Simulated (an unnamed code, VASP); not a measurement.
# Cross-check of ZrH (void in ZrH) between VASP and the unnamed code

One calculation is typed for both programs; each brings its own data sets. How far apart do they land? Of the first pair: The structure shown is the start of the unnamed-code relaxation below; VASP solves that cell, so the two are compared at the walk's first step.

Main program and level: unnamed code; plane waves, with VASP 6.6.1 beside it; PBE.

## 1. The starting structure

The cell holds 64 atoms: 32 Zr and 32 H. Its edges and angles: a = 9.728 Å, b = 9.728 Å, c = 9.896 Å, α = 90.0°, β = 90.0°, γ = 90.0°. It derives from ZrH (P4_2/mmc (measured, COD)), repeated 3×3×2. P4_2/mmc (measured, COD) ZrH (cell 3.243, 3.243, 4.948, 90, 90, 90), 3 x 3 x 2 conventional cells, the 4 Zr, 4 H nearest the centre removed; (so at first; earlier steps may have moved the atoms), displaced by a Gaussian of 0.02 A. Nearest the centre at fractional (0.547, 0.545, 0.519): H60 at 2.77 Å, H53 at 2.79 Å, Zr31 at 3.03 Å, Zr19 at 3.11 Å, H52 at 3.15 Å, H49 at 3.23 Å, Zr18 at 3.44 Å, Zr21 at 3.47 Å.

## 2. The unnamed code: relaxation, PBE

The unnamed code runs on its PAW soft_1 files.

The two programs are compared at the cell with which this relaxation starts, whose forces are those of its first step.

The input, input.yaml:

```yaml
crystal:
  lattice:
    - [9.7284, 0.0, 0.0]
    - [0.0, 9.7284, 0.0]
    - [0.0, 0.0, 9.896]
  atoms:
    - { symbol: Zr, position: [0.0004028756705078519, 0.16228724966904276, 0.9994543712196458] }
    - { symbol: Zr, position: [0.1685183487136731, 0.999721424854722, 0.25136495438216294] }
    - { symbol: H, position: [0.00018697445559006268, 0.00027653512316024097, 0.37449865132319143] }
    - { symbol: H, position: [0.001957395499836382, 0.9995244097273688, 0.1254060759248945] }
    - { symbol: Zr, position: [0.9999946960945799, 0.16330555388160037, 0.502724176877208] }
    - { symbol: Zr, position: [0.16446151914771548, 0.003640379759023893, 0.7504970251838263] }
    - { symbol: H, position: [0.9974118594162245, 0.00030122676000370307, 0.8750201480874609] }
    - { symbol: H, position: [0.0024940650239409275, 0.996359608652581, 0.6285761526441684] }
    - { symbol: Zr, position: [0.001188229647341998, 0.5033210867728527, 0.002031661610042854] }
    - { symbol: Zr, position: [0.16272044319512421, 0.3340125857812059, 0.2513550835925514] }
    - { symbol: H, position: [0.0031431333712160247, 0.33580820304811004, 0.3725356098374807] }
    - { symbol: H, position: [0.9990794964813734, 0.3313236861065308, 0.12634581131141448] }
    - { symbol: Zr, position: [0.9971951248586698, 0.5020014257709027, 0.5031490862601203] }
    - { symbol: Zr, position: [0.1672284019571864, 0.3323765039885597, 0.749064849680853] }
    - { symbol: H, position: [0.9995971298003569, 0.3392285529845976, 0.8724806492496897] }
    - { symbol: H, position: [0.002920811908779905, 0.3336482672158813, 0.6248919648059257] }
    - { symbol: Zr, position: [0.9981618538468175, 0.8317870020565009, 0.9976494426876853] }
    - { symbol: Zr, position: [0.163812736563789, 0.6652037068203968, 0.25087501344867047] }
    - { symbol: H, position: [0.9991590116147335, 0.6671653333204696, 0.3758050545755377] }
    - { symbol: H, position: [0.9980026140792114, 0.6653411896579776, 0.12263896320583398] }
    - { symbol: Zr, position: [0.9968247398022752, 0.8328988254648098, 0.4987372086403947] }
    - { symbol: Zr, position: [0.16705147986907679, 0.667769477083269, 0.7545375726753477] }
    - { symbol: H, position: [0.00044281373117802326, 0.6698129658846715, 0.8730670941691282] }
    - { symbol: H, position: [0.9995890453055669, 0.6683491055001423, 0.625515893499256] }
    - { symbol: Zr, position: [0.3342019005265942, 0.16726525097824319, 0.0006294787857919348] }
    - { symbol: Zr, position: [0.5018122760420917, 0.00041831958465043256, 0.24898318520213403] }
    - { symbol: H, position: [0.33387206169686945, 0.0004100505101163686, 0.3733079623577041] }
    - { symbol: H, position: [0.33075419975307474, 0.0020893751065067653, 0.12636234708181995] }
    - { symbol: Zr, position: [0.3358280688953206, 0.16667318971058936, 0.5006016404945797] }
    - { symbol: Zr, position: [0.5006640236769699, 0.00015128945252373401, 0.7507617021533248] }
    - { symbol: H, position: [0.3316921778633544, 0.9992096673435344, 0.8770326346451067] }
    - { symbol: H, position: [0.3355626247429822, 0.000770638730860159, 0.6223083734064205] }
    - { symbol: Zr, position: [0.333288931947694, 0.4964027711789091, 0.9980501196225324] }
    - { symbol: Zr, position: [0.4949340464693669, 0.33111270641462226, 0.24749613632874942] }
    - { symbol: H, position: [0.3354267654551063, 0.3337185909395523, 0.3774066624323764] }
    - { symbol: H, position: [0.3333839463961535, 0.3311523764474276, 0.12211770063006144] }
    - { symbol: Zr, position: [0.5015778812167065, 0.33449247831278295, 0.7510501187866848] }
    - { symbol: H, position: [0.3342048537700779, 0.3295312461464409, 0.875914373345808] }
    - { symbol: H, position: [0.3288201725719274, 0.3330949747781698, 0.6255134467498786] }
    - { symbol: Zr, position: [0.33173320065117734, 0.8322740777081219, 0.9989134055432242] }
    - { symbol: H, position: [0.33181650440549, 0.6632431967323168, 0.3735486418876382] }
    - { symbol: H, position: [0.3313551773720754, 0.667462100072379, 0.12742536485886513] }
    - { symbol: Zr, position: [0.33298667426987366, 0.8302665015349094, 0.502870542694396] }
    - { symbol: H, position: [0.33546930054684704, 0.6629697995205774, 0.8739645660335472] }
    - { symbol: Zr, position: [0.6635678328246589, 0.1623236509215351, 0.001996848433625536] }
    - { symbol: Zr, position: [0.8292995722107986, 0.0006966028661293841, 0.2541328615535908] }
    - { symbol: H, position: [0.6685280903993651, 0.9989588274110229, 0.3752187109190173] }
    - { symbol: H, position: [0.6666675529428591, 0.9983142065975689, 0.12297682155386304] }
    - { symbol: Zr, position: [0.6696728074738063, 0.16675662794036622, 0.49997028898217544] }
    - { symbol: Zr, position: [0.8358148261233822, 0.0028953471687055655, 0.7508726442174974] }
    - { symbol: H, position: [0.6651107210328701, 0.998121978227937, 0.8738573335814309] }
    - { symbol: H, position: [0.6677585460651939, 0.001496945685896114, 0.6258405788875969] }
    - { symbol: Zr, position: [0.6680750718912434, 0.4999307089201968, 0.9997615392137013] }
    - { symbol: Zr, position: [0.8346301796137943, 0.335270694106036, 0.24899202551378385] }
    - { symbol: H, position: [0.6682596087558332, 0.3340049448079779, 0.37263495765389254] }
    - { symbol: H, position: [0.6647281855984506, 0.33328344700007834, 0.1270016992075493] }
    - { symbol: Zr, position: [0.8341643874286826, 0.3320336114828778, 0.7499779366903837] }
    - { symbol: H, position: [0.6672028702473328, 0.3345664206821486, 0.8777672836684772] }
    - { symbol: Zr, position: [0.6621864993221892, 0.8340586076134774, 0.0008149720717610608] }
    - { symbol: Zr, position: [0.8323827806901402, 0.6681978763524493, 0.24791836909286585] }
    - { symbol: H, position: [0.665683911239379, 0.6643548108668617, 0.1253471516418668] }
    - { symbol: Zr, position: [0.6666433023581719, 0.8326062363964756, 0.5038297074459926] }
    - { symbol: Zr, position: [0.8316586435237789, 0.6646530022658785, 0.751881202274964] }
    - { symbol: H, position: [0.666955092501043, 0.6690236706520581, 0.8755312636577984] }
kpoints:
  mp_grid:
    grid: [2, 2, 2]
hamiltonian:
  xc: pbe
  pseudopotentials:
    kind: paw
    xc_functional: pbe
    paw:
      folder: "./paw"
scf:
  occupations:
    method: fermi_dirac
    width: 0.025
relax:
  f_tol: 0.05
  max_steps: 57
  cell: {}
output:
  forces: true
```

Started as:

```sh
$ python study.py
```

This run, without the script's others, took 22 min on 4 threads of Arm Neoverse V1, shared host.

## 3. VASP: single point, PBE, start cell, pair 1

The same cell, functional, mesh and smearing now go to VASP, with its own data sets.

Lines of VASP's logs that name or quote its potential files are left out.

The input, INCAR:

```
SYSTEM = ZrH
PREC = Accurate
ENCUT = 400
EDIFF = 1E-06
NELM = 120
ISMEAR = -1
SIGMA = 0.025
LREAL = Auto
ALGO = Normal
GGA = PE
NBANDS = 256
LASPH = .TRUE.
LORBIT = 11
LWAVE = .FALSE.
LCHARG = .FALSE.
ISIF = 2
GGA_COMPAT = .FALSE.
KPAR = 8
```

The input, POSCAR:

```
ZrH
1.0
    9.7284000000      0.0000000000      0.0000000000
    0.0000000000      9.7284000000      0.0000000000
    0.0000000000      0.0000000000      9.8960000000
Zr H
32 32
Direct
    0.0004008881      0.1622877349      0.9994543250
    0.1685169195      0.9997224621      0.2513641876
    0.9999897208      0.1633053740      0.5027283751
    0.1644566424      0.0036388306      0.7504951496
    0.0011923852      0.5033201760      0.0020311237
    0.1627194605      0.3340117594      0.2513540825
    0.9971937832      0.5020044406      0.5031527890
    0.1672320217      0.3323773694      0.7490602264
    0.9981600263      0.8317914559      0.9976455133
    0.1638090539      0.6652070227      0.2508791431
    0.9968237326      0.8329016077      0.4987368634
    0.1670469964      0.6677665392      0.7545371867
    0.3342070639      0.1672628593      0.0006265158
    0.5018091361      0.0004214465      0.2489793856
    0.3358311747      0.1666769458      0.5006063056
    0.5006681469      0.0001541877      0.7507578820
    0.3332922166      0.4964022861      0.9980497171
    0.4949323630      0.3311130299      0.2474939369
    0.5015829941      0.3344948810      0.7510509297
    0.3317297808      0.8322745775      0.9989086500
    0.3329838411      0.8302701369      0.5028698464
    0.6635726327      0.1623185724      0.0020008084
    0.8293038938      0.0006989844      0.2541329830
    0.6696681880      0.1667591793      0.4999696847
    0.8358106163      0.0028987295      0.7508690380
    0.6680749147      0.4999280457      0.9997574778
    0.8346285103      0.3352658197      0.2489894907
    0.8341659471      0.3320381563      0.7499797898
    0.6621849431      0.8340631553      0.0008185125
    0.8323876485      0.6681982649      0.2479183508
    0.6666461083      0.8326035114      0.5038298302
    0.8316578266      0.6646519469      0.7518795473
    0.0001850253      0.0002775379      0.3744947454
    0.0019530447      0.9995271576      0.1254042037
    0.9974096460      0.0002980963      0.8750202102
    0.0024978414      0.9963611694      0.6285772029
    0.0031454299      0.3358106163      0.3725343573
    0.9990748736      0.3313186135      0.1263439774
    0.9995991119      0.3392335841      0.8724838319
    0.0029192879      0.3336519880      0.6248888440
    0.9991571070      0.6671703466      0.3758084074
    0.9980058386      0.6653406521      0.1226354082
    0.0004420049      0.6698120965      0.8730699272
    0.9995888327      0.6683524526      0.6255153597
    0.3338678508      0.0004111673      0.3733124495
    0.3307532585      0.0020866741      0.1263641876
    0.3316886641      0.9992085029      0.8770311237
    0.3355639160      0.0007709387      0.6223120453
    0.3354302866      0.3337136631      0.3774050121
    0.3333847292      0.3311541466      0.1221200485
    0.3342070639      0.3295300358      0.8759094584
    0.3288207722      0.3330969121      0.6255153597
    0.3318120143      0.6632436989      0.3735448666
    0.3313597303      0.6674581637      0.1274252223
    0.3354714033      0.6629661609      0.8739692805
    0.6685271987      0.9989618026      0.3752223120
    0.6666666667      0.9983142141      0.1229789814
    0.6651145101      0.9981189096      0.8738581245
    0.6677562600      0.0015007607      0.6258387227
    0.6682599400      0.3340014802      0.3726354082
    0.6647239012      0.3332819374      0.1270008084
    0.6672011842      0.3345668352      0.8777687955
    0.6656798651      0.6643538506      0.1253435732
    0.6669544838      0.6690205995      0.8755355699
```

The input, KPOINTS:

```
Automatic mesh
0
Gamma
2 2 2
0 0 0
```

The projector-augmented-wave data sets are Zr_sv and H (PBE family, release 64).

Started as:

```sh
$ mpirun -np 8 vasp_std
```

Log:

```text
[banner, memory and clock lines left out]
running    8 mpi-ranks, on    1 nodes
[...]
|                                                                             |
|           W    W    AA    RRRRR   N    N  II  N    N   GGGG   !!!           |
|           W    W   A  A   R    R  NN   N  II  NN   N  G    G  !!!           |
|           W    W  A    A  R    R  N N  N  II  N N  N  G       !!!           |
|           W WW W  AAAAAA  RRRRR   N  N N  II  N  N N  G  GGG   !            |
|           WW  WW  A    A  R   R   N   NN  II  N   NN  G    G                |
|           W    W  A    A  R    R  N    N  II  N    N   GGGG   !!!           |
|                                                                             |
|     For optimal performance we recommend to set                             |
|       NCORE = 2 up to number-of-cores-per-socket                            |
|     NCORE specifies how many cores store one orbital (NPAR=cpu/NCORE).      |
|     This setting can greatly improve the performance of VASP for DFT.       |
|     The default, NCORE=1 might be grossly inefficient on modern             |
|     multi-core architectures or massively parallel machines. Do your        |
|     Unfortunately you need to use the default for GW and RPA                |
|     calculations (for HF NCORE is supported but not extensively tested      |
|     yet).                                                                   |
|                                                                             |

 LDA part: xc-table for (Slater+PW92), standard interpolation
 POSCAR, INCAR and KPOINTS ok, starting setup
[...]
entering main loop
       N       E                     dE             d eps       ncg     rms          rms(c)
DAV:   1     0.399209308843E+04    0.39921E+04   -0.18686E+05  4096   0.132E+03
DAV:   2     0.406591384672E-01   -0.39921E+04   -0.38575E+04  4472   0.441E+02
DAV:   3    -0.375989034018E+03   -0.37603E+03   -0.36497E+03  6160   0.106E+02
DAV:   4    -0.427532827152E+03   -0.51544E+02   -0.51116E+02  6576   0.325E+01
[...]
DAV:  20    -0.397093638475E+03   -0.10695E-04   -0.14830E-05  3968   0.925E-03    0.717E-03
DAV:  21    -0.397093640124E+03   -0.16495E-05   -0.65620E-06  3944   0.632E-03    0.348E-03
DAV:  22    -0.397093640872E+03   -0.74742E-06   -0.28904E-06  3352   0.332E-03
   1 F= -.39709364E+03 E0= -.39704894E+03  d E =-.894068E-01
```

Hardware: 8 MPI ranks of Intel Xeon 6975P-C (Granite Rapids), shared host.

OUTCAR, selected parts (step 3):

```text
  Total       -9.3807610     -9.5191449    -12.5182329     -0.1850735      0.2624748     -1.3502371
  in kB      -16.0474536    -16.2841838    -21.4146551     -0.3166010      0.4490097     -2.3098197
  external PRESSURE =     -17.9154308 kB  Pullay stress =       0.0000000 kB

 POSITION                                       TOTAL-FORCE (eV/Angst)
 -----------------------------------------------------------------------------------
      0.00390      1.57880      9.89060        -0.068217      0.705157      0.159228
      1.63940      9.72570      2.48750        -0.247416     -0.026961     -0.082150
      9.72830      1.58870      4.97500         0.028369      0.592767     -0.204154
      1.59990      0.03540      7.42690         0.665393     -0.343402      0.023463
      0.01160      4.89650      0.02010        -0.101445     -0.649638     -0.253762
      1.58300      3.24940      2.48740         0.747648     -0.187932      0.088426
      9.70110      4.88370      4.97920        -0.147742     -0.247691     -0.129854
      1.62690      3.23350      7.41270         0.204076      0.008795      0.060775
      9.71050      8.09200      9.87270        -0.055915      0.344188      0.319243
      1.59360      6.47140      2.48270         1.667955      0.269086      0.308859
      9.69750      8.10280      4.93550        -0.035530     -0.234227      0.157391
      1.62510      6.49630      7.46690         0.463697      0.082904      0.188595
      3.25130      1.62720      0.00620        -0.029331     -0.394983     -0.126550
      4.88180      0.00410      2.46390        -0.193590     -0.209696      0.176701
[...]
-----------------------------------------------------------------------------------
    total drift:                               -0.000303     -0.000067     -0.003460

  FREE ENERGIE OF THE ION-ELECTRON SYSTEM (eV)
  ---------------------------------------------------
  free  energy   TOTEN  =      -397.0936408718 eV

  energy  without entropy=     -397.0042340343  energy(sigma->0) =     -397.04893745

[... 1 further part left out ...]
```

The run ends at a pressure of -1.79 GPa, with forces up to 1.7 eV/Å.

## 4. Comparison

Known differences besides the potentials themselves: the unnamed code takes its cutoff from its data sets, VASP runs at 400 eV. Total energies have different zeros and are not compared.

Forces on 10 of the 64 atoms, those with the largest forces and the largest differences (eV/Å; atoms numbered as in POSCAR):

```csv
atom,"unnamed code x, y, z","VASP x, y, z"
Zr10,"1.665, 0.270, 0.307","1.668, 0.269, 0.309"
Zr17,"-0.322, 0.886, 0.130","-0.320, 0.887, 0.130"
Zr18,"0.548, -0.161, 0.673","0.549, -0.159, 0.675"
Zr20,"-0.493, -0.696, 0.136","-0.492, -0.696, 0.136"
Zr21,"-0.552, -0.438, -0.935","-0.552, -0.445, -0.931"
Zr24,"-0.027, 0.935, -0.218","-0.028, 0.941, -0.215"
Zr29,"0.610, -0.961, -0.070","0.609, -0.963, -0.070"
Zr30,"-0.617, 0.077, -0.336","-0.624, 0.076, -0.332"
Zr31,"0.394, 0.347, -0.019","0.394, 0.338, -0.019"
Zr32,"-0.549, 0.084, 0.184","-0.555, 0.083, 0.179"
```

The forces differ by 2.2 meV/Å r.m.s., which is 0.7 % of the r.m.s. force of 0.319 eV/Å (both taken over all components).

## 5. The unnamed code: relaxation, PBE

This run makes the geometry at which the two programs are then compared. The cell compared in this pair holds 876.35 Å³, against 936.57 Å³ for the pair before.

The structure compared here is the end of the unnamed-code relaxation.

This is the run of step 2 again, met here at its other cell.

(Continued in part 2 of 2.)

[Lines on the potential files, build, host, timing and source positions are cut from VASP's logs without a mark.]

[Logs are printed without paths, hosts, clocks, repeated set-up lines and the standing remarks that a program may print on its own settings, such as how far it seeks lower states.]

[Hosts, paths, dates, database ids (printed as entryN), source tags and the programs' standing remarks are cut or masked in the printed files.]

[VASP runs that did not converge can be left out without a line of their own.]
